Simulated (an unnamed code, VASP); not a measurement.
**NaBrO3 in two plane-wave programs**

One calculation is typed for both programs; each brings its own data sets and cutoff. How far apart do they land? The cell is taken from a series of runs on this material, whose earlier steps may have relaxed or scaled it; both programs get it as it stands.

Method: plane waves, with VASP 6.6.1 beside it; dielectric response at r2SCAN, in the unnamed code.

**1. The structure**

The structure is cubic, space group P2_13 (No. 198). The conventional cell has a = 6.707 Å, b = 6.707 Å, c = 6.707 Å, α = 90.00°, β = 90.00°, γ = 90.00°. Nearest to Na lie 6 O at 2.41 to 2.52 Å. Nearest to Br lie 3 O at 1.65 Å. Nearest to O lie 1 Br at 1.65 Å and 2 Na at 2.41 to 2.52 Å. Farther neighbours and most contacts between anions are not listed.

**2. The unnamed code: dielectric response, r2SCAN**

The unnamed code runs on its default PAW (the set named soft_2) files.

The response to a field tests empty states and converges slowly with the mesh.

Input file input.yaml:

```yaml
crystal:
  lattice:
    - [6.70717, 0.0, 0.0]
    - [0.0, 6.70717, 0.0]
    - [0.0, 0.0, 6.70717]
  atoms:
    - { symbol: Na, position: [0.0775, 0.0775, 0.0775] }
    - { symbol: Na, position: [0.4225, 0.9225, 0.5775] }
    - { symbol: Na, position: [0.5775, 0.4225, 0.9225] }
    - { symbol: Na, position: [0.9225, 0.5775, 0.4225] }
    - { symbol: Br, position: [0.4067, 0.4067, 0.4067] }
    - { symbol: Br, position: [0.0933, 0.5933, 0.9067] }
    - { symbol: Br, position: [0.9067, 0.0933, 0.5933] }
    - { symbol: Br, position: [0.5933, 0.9067, 0.0933] }
    - { symbol: O, position: [0.2882, 0.5964, 0.5085] }
    - { symbol: O, position: [0.2118, 0.4036, 0.0085] }
    - { symbol: O, position: [0.7882, 0.9036, 0.4915] }
    - { symbol: O, position: [0.7118, 0.0964, 0.9915] }
    - { symbol: O, position: [0.5085, 0.2882, 0.5964] }
    - { symbol: O, position: [0.0085, 0.2118, 0.4036] }
    - { symbol: O, position: [0.4915, 0.7882, 0.9036] }
    - { symbol: O, position: [0.9915, 0.7118, 0.0964] }
    - { symbol: O, position: [0.5964, 0.5085, 0.2882] }
    - { symbol: O, position: [0.4036, 0.0085, 0.2118] }
    - { symbol: O, position: [0.9036, 0.4915, 0.7882] }
    - { symbol: O, position: [0.0964, 0.9915, 0.7118] }
kpoints:
  mp_grid: { grid: [3, 3, 3] }
scf:
  occupations: { method: fixed }
hamiltonian:
  xc: r2scan
  pseudopotentials: { kind: paw }
dielectric: {}
```

Started as:

```sh
$ dft run input.yaml --threads 8 --pin off --max-ram 32768MiB --backend cpu --events-out ev --progress --plain --runs-dir out
```

Numbers of over 12 decimals in the logs are rounded to 6 here.

The program printed:

```text
Engine: dft, aarch64-unknown-linux-gnu
Pseudopotentials: kind: paw
Pseudopotential: Na, paw, valence charge 9, recommended cutoff 500 eV (meta_gga), Na.paw
Pseudopotential: Br, paw, valence charge 7, recommended cutoff 500 eV (meta_gga), Br.paw
Pseudopotential: O, paw, valence charge 6, recommended cutoff 500 eV (meta_gga), O.paw
Functional definition: r2SCAN
  parameter k0 = 0.174
  parameter k1 = 0.065
  parameter a1 = 4.9479
  exchange = r2scan_x(k0 = k0, k1 = k1, a1 = a1)
  correlation = r2scan_c
Crystal: 20 atoms, lattice volume = 301.730 Å³
Basis set: ecut = 500 eV, 7689 PW (Γ), exchange–correlation on 200×200×200 points (64 copies of the dense FFT grid, shifted against one another)
Bands: 88, of which v1, the nominal top of the filled ones, is band 68 counted from 1 (67 counted from 0)
Symmetry: 12 space group operations
k-points: 10 of 27 (irreducible under 2 space group operations, time reversal used)
Non-local potential: Na, projectors of the file, l = 0: 3, l = 1: 2, l = 2: 1
Non-local potential: Br, projectors of the file, l = 0: 2, l = 1: 2, l = 2: 2
Non-local potential: O, projectors of the file, l = 0: 2, l = 1: 2, l = 2: 1
PAW form: soft (Blöchl's): semilocal exchange-correlation on the pseudo side does not see the compensation charge
PAW frozen core: Na, regenerated for the run's functional (the file was generated under x = pbe(κ = 0.804, μ = 0.219515), c = pbe(β = 0.066725))
PAW frozen core: Br, regenerated for the run's functional (the file was generated under x = pbe(κ = 0.804, μ = 0.219515), c = pbe(β = 0.066725))
PAW frozen core: O, regenerated for the run's functional (the file was generated under x = pbe(κ = 0.804, μ = 0.219515), c = pbe(β = 0.066725))
PAW one-centre angular grid: Na, 302 points (default); XC on 339 of its mesh's 2595 points in the sphere
PAW one-centre angular grid: Br, 302 points (default); XC on 160 Gauss nodes
PAW one-centre angular grid: O, 302 points (default); XC on 160 Gauss nodes
Initial density: superposition of atomic densities (neutral atoms: chi_scale 0, normalization atom), corrected by the library's trained network
Initial wavefunctions: pseudopotential atomic-orbital guess
Functional: x = r2scan, c = r2scan; τ floored in thin density (d = 2e-4 eV/Å³)
SCF iter   1: F=—  HF=-23929.694681 eV  |F-HF|=—  |Δ(HF+E_count)|=         —  Δρ=8.29e-3  dr2=1.88e-1  dr2_τ=1.14e0  ethr=1.77e-3  ⟨swp⟩=5.1  Hψ=3453  notcnv=0  defer=165
preconditioner: auto → Resta (q_TF=auto, 2.389 Å⁻¹)  ε∞=2.8  [insulator: Δε(μ)=5.483 eV  Ē_g=18.109 eV  n_scr=80 (ndim 8)  ℏωp=24.2 eV  f_vac=0.109  ε∞_Penn≈2.8]
SCF iter   2: F=—  HF=-23929.872349 eV  |F-HF|=—  |Δ(HF+E_count)|=   1.78e-1  Δρ=4.35e-3  dr2=2.23e-2  dr2_τ=5.46e-3  ethr=1.38e-4  ⟨swp⟩=3.0  Hψ=1681  notcnv=0  defer=179
SCF iter   3: F=—  HF=-23929.870383 eV  |F-HF|=—  |Δ(HF+E_count)|=   1.97e-3  Δρ=1.34e-3  dr2=4.07e-3  dr2_τ=5.99e-4  ethr=1.64e-5  ⟨swp⟩=2.1  Hψ=1412  notcnv=0  defer=179
SCF iter   4: F=—  HF=-23929.870231 eV  |F-HF|=—  |Δ(HF+E_count)|=   1.52e-4  Δρ=4.40e-4  dr2=3.13e-4  dr2_τ=3.86e-5  ethr=2.99e-6  ⟨swp⟩=2.0  Hψ=1177  notcnv=0  defer=179
SCF iter   5: F=—  HF=-23929.870341 eV  |F-HF|=—  |Δ(HF+E_count)|=   1.10e-4  Δρ=7.54e-5  dr2=2.22e-5  dr2_τ=1.33e-6  ethr=2.30e-7  ⟨swp⟩=2.0  Hψ=983  notcnv=0  defer=161
SCF iter   6: F=—  HF=-23929.870346 eV  |F-HF|=—  |Δ(HF+E_count)|=   4.96e-6  Δρ=2.00e-5  dr2=1.33e-6  dr2_τ=8.73e-8  ethr=1.63e-8  ⟨swp⟩=2.0  Hψ=1162  notcnv=0  defer=133
SCF iter   7: F=—  HF=-23929.869617 eV  |F-HF|=—  |Δ(HF+E_count)|=   7.29e-4  Δρ=3.33e-6  dr2=4.80e-8  dr2_τ=4.12e-9  ethr=9.82e-10  ⟨swp⟩=2.0  Hψ=1360  notcnv=0  defer=133
SCF iter   8: F=—  HF=-23929.869617 eV  |F-HF|=—  |Δ(HF+E_count)|=   2.49e-8  Δρ=7.88e-7  dr2=1.59e-9  dr2_τ=2.06e-10  ethr=3.53e-11  ⟨swp⟩=2.0  Hψ=1147  notcnv=0  defer=133
SCF iter   9: F=-23929.869617 eV  HF=-23929.869617 eV  |F-HF|=2.91e-11  |Δ(HF+E_count)|=   1.00e-9  Δρ=1.29e-7  dr2=3.06e-11  dr2_τ=2.50e-12  ethr=1.00e-12  ⟨swp⟩=11.8  Hψ=4844  notcnv=0
SCF 1 converged in 9 iterations: F = -23929.869617 eV  dr2 = 3.06e-11
  greatest PAW one-centre occupation: 1.000 electrons in one spin orbital (limit 2), on the Na atom at site 3 (counted from 0), in its partial waves of l = 0
NSCF: frozen V_eff on 7 k-points
DFPT response loops at Γ: preconditioner auto → none (the input reference at scf.mixing.eps_inf says where Resta's filter doesn't serve); β = 0.50; Broyden in place of MSR1
SCF converged after 9 iterations
Free energy (F): -23929.869617 eV
Harris-Foulkes:  -23929.869617 eV  (|F-HF|=2.91e-11)
Internal energy: -23929.869617 eV  (E = F + TS)
E sigma→0 (E₀):  -23929.869617 eV
Fermi energy:    2.149414 eV
--- Per-component energies (eV) ---
  E_band       = -1402.807021
  E_kinetic    = 3123.021011
  E_local      = -11014.541134  (includes V_loc(G=0)·N_el)
  E_nonlocal   = 1313.420655
  E_hartree    = 3841.763091
  E_xc         = -2016.555554
  E_vxc        = -1941.133207  (∫ρ·V_xc dr)
  E_paw        = -12075.059653  (= ΣΔE_a)
  E_vpaw       = -697.778991  (= ΣTr[D̂ρ^β])
  E_aug_tail   = 0.011682  (compensation charges beyond the density's cutoff)
  E_vtau       = 130.666656  (kinetic-family band-sum trace: ∫τ·v_τ [+ j·A + Jᵃ·Aᵃ] dr)
  E_ewald      = -7100.808580
  E_core_change = -1.121135  (= ΣΔE_core)
  E_smearing   = -0.000000  (= −TS)
  E_closure    = -0.000000  (closes the sum)
  Σ components = -23929.869617   (vs F -23929.869617, Δ=0.00e0)
--- Band table (eV; the first three rows and the last of 10) ---
  k-point 0: bands = [... 64 lower, 1.7161, 1.9969, 1.9969, 1.9969, 7.7651, 7.7651, 7.7651, 7.9444, ... 16 higher]
  k-point 1: bands = [... 64 lower, 1.7336, 1.7676, 2.1154, 2.1494, 7.5600, 7.6536, 7.7344, 7.7663, ... 16 higher]
  k-point 2: bands = [... 64 lower, 1.7336, 1.7676, 2.1154, 2.1494, 7.5600, 7.6536, 7.7344, 7.7663, ... 16 higher]
  k-point 9: bands = [... 64 lower, 1.7072, 1.7402, 2.0252, 2.0478, 7.6309, 7.6520, 7.7832, 8.0085, ... 16 higher]
--- Dielectric response (ions clamped): 1 representative field direction + reference, on 10 of 27 k-points (Σ response iterations 11) ---
  k mesh reduced under 2 symmetry operations, with k and −k counted as one. Each operation leaves every solved perturbation unchanged. A smaller set is not considered because the run solves the response to a homogeneous field
  ε∞ (high-frequency dielectric tensor):
        2.592982     0.000000     0.000000
        0.000000     2.592982     0.000000
       -0.000000     0.000000     2.592982
  Born effective charges Z* (e; rows j = field, columns β = displacement):
    site 0:
         1.16255   -0.09045    0.13610
         0.13610    1.16255   -0.09045
        -0.09045    0.13610    1.16255
    site 1:
         1.16255   -0.09045   -0.13610
         0.13610    1.16255    0.09045
         0.09045   -0.13610    1.16255
    site 2:
         1.16255    0.09045   -0.13610
        -0.13610    1.16255   -0.09045
         0.09045    0.13610    1.16255
    site 3:
         1.16255    0.09045    0.13610
        -0.13610    1.16255    0.09045
        -0.09045   -0.13610    1.16255
    site 4:
         2.52650   -0.43661   -0.16566
        -0.16566    2.52650   -0.43661
        -0.43661   -0.16566    2.52650
    site 5:
         2.52650   -0.43661    0.16566
        -0.16566    2.52650    0.43661
         0.43661    0.16566    2.52650
    site 6:
         2.52650    0.43661    0.16566
         0.16566    2.52650   -0.43661
         0.43661   -0.16566    2.52650
    site 7:
[...]
site 8:
[...]
site 9:
[...]
site 10:
[...]
site 11:
[...]
site 12:
[...]
site 13:
[...]
site 14:
[...]
site 15:
[...]
site 16:
[...]
site 17:
[...]
0.33131   -1.08440   -0.19691
         0.71545   -0.49463   -1.20936
    site 18:
        -1.39528   -0.43657   -0.22054
        -0.33131   -1.08440   -0.19691
        -0.71545   -0.49463   -1.20936
    site 19:
        -1.39528    0.43657   -0.22054
         0.33131   -1.08440    0.19691
        -0.71545    0.49463   -1.20936
  Z* charge neutrality: 2.629e-4 e pre-enforcement
  k-mesh period / interband length: 20.1 Å / 0.95 Å = 21.20 at k = (0.0000, 0.0000, 0.3333), direct gap 5.411 eV — 14 or more, which is no proof of convergence
```

It took 57 s on 8 threads of Arm Neoverse V1, shared host; peak memory 3.7 GiB.

Reading the cycles: dr2 is the Hartree energy of the density residual (eV), the measure of convergence; HF is the Harris–Foulkes estimate of the energy, which meets the free energy F at convergence.

[end of part 1 of 3]

[Lines on the potential files, build, host, timing and source positions are cut from VASP's logs without a mark.]

[Logs are printed without paths, hosts, clocks, repeated set-up lines and the standing remarks that a program may print on its own settings, such as how far it seeks lower states.]

[Hosts, paths, dates, database ids (printed as entryN), source tags and the programs' standing remarks are cut or masked in the printed files.]
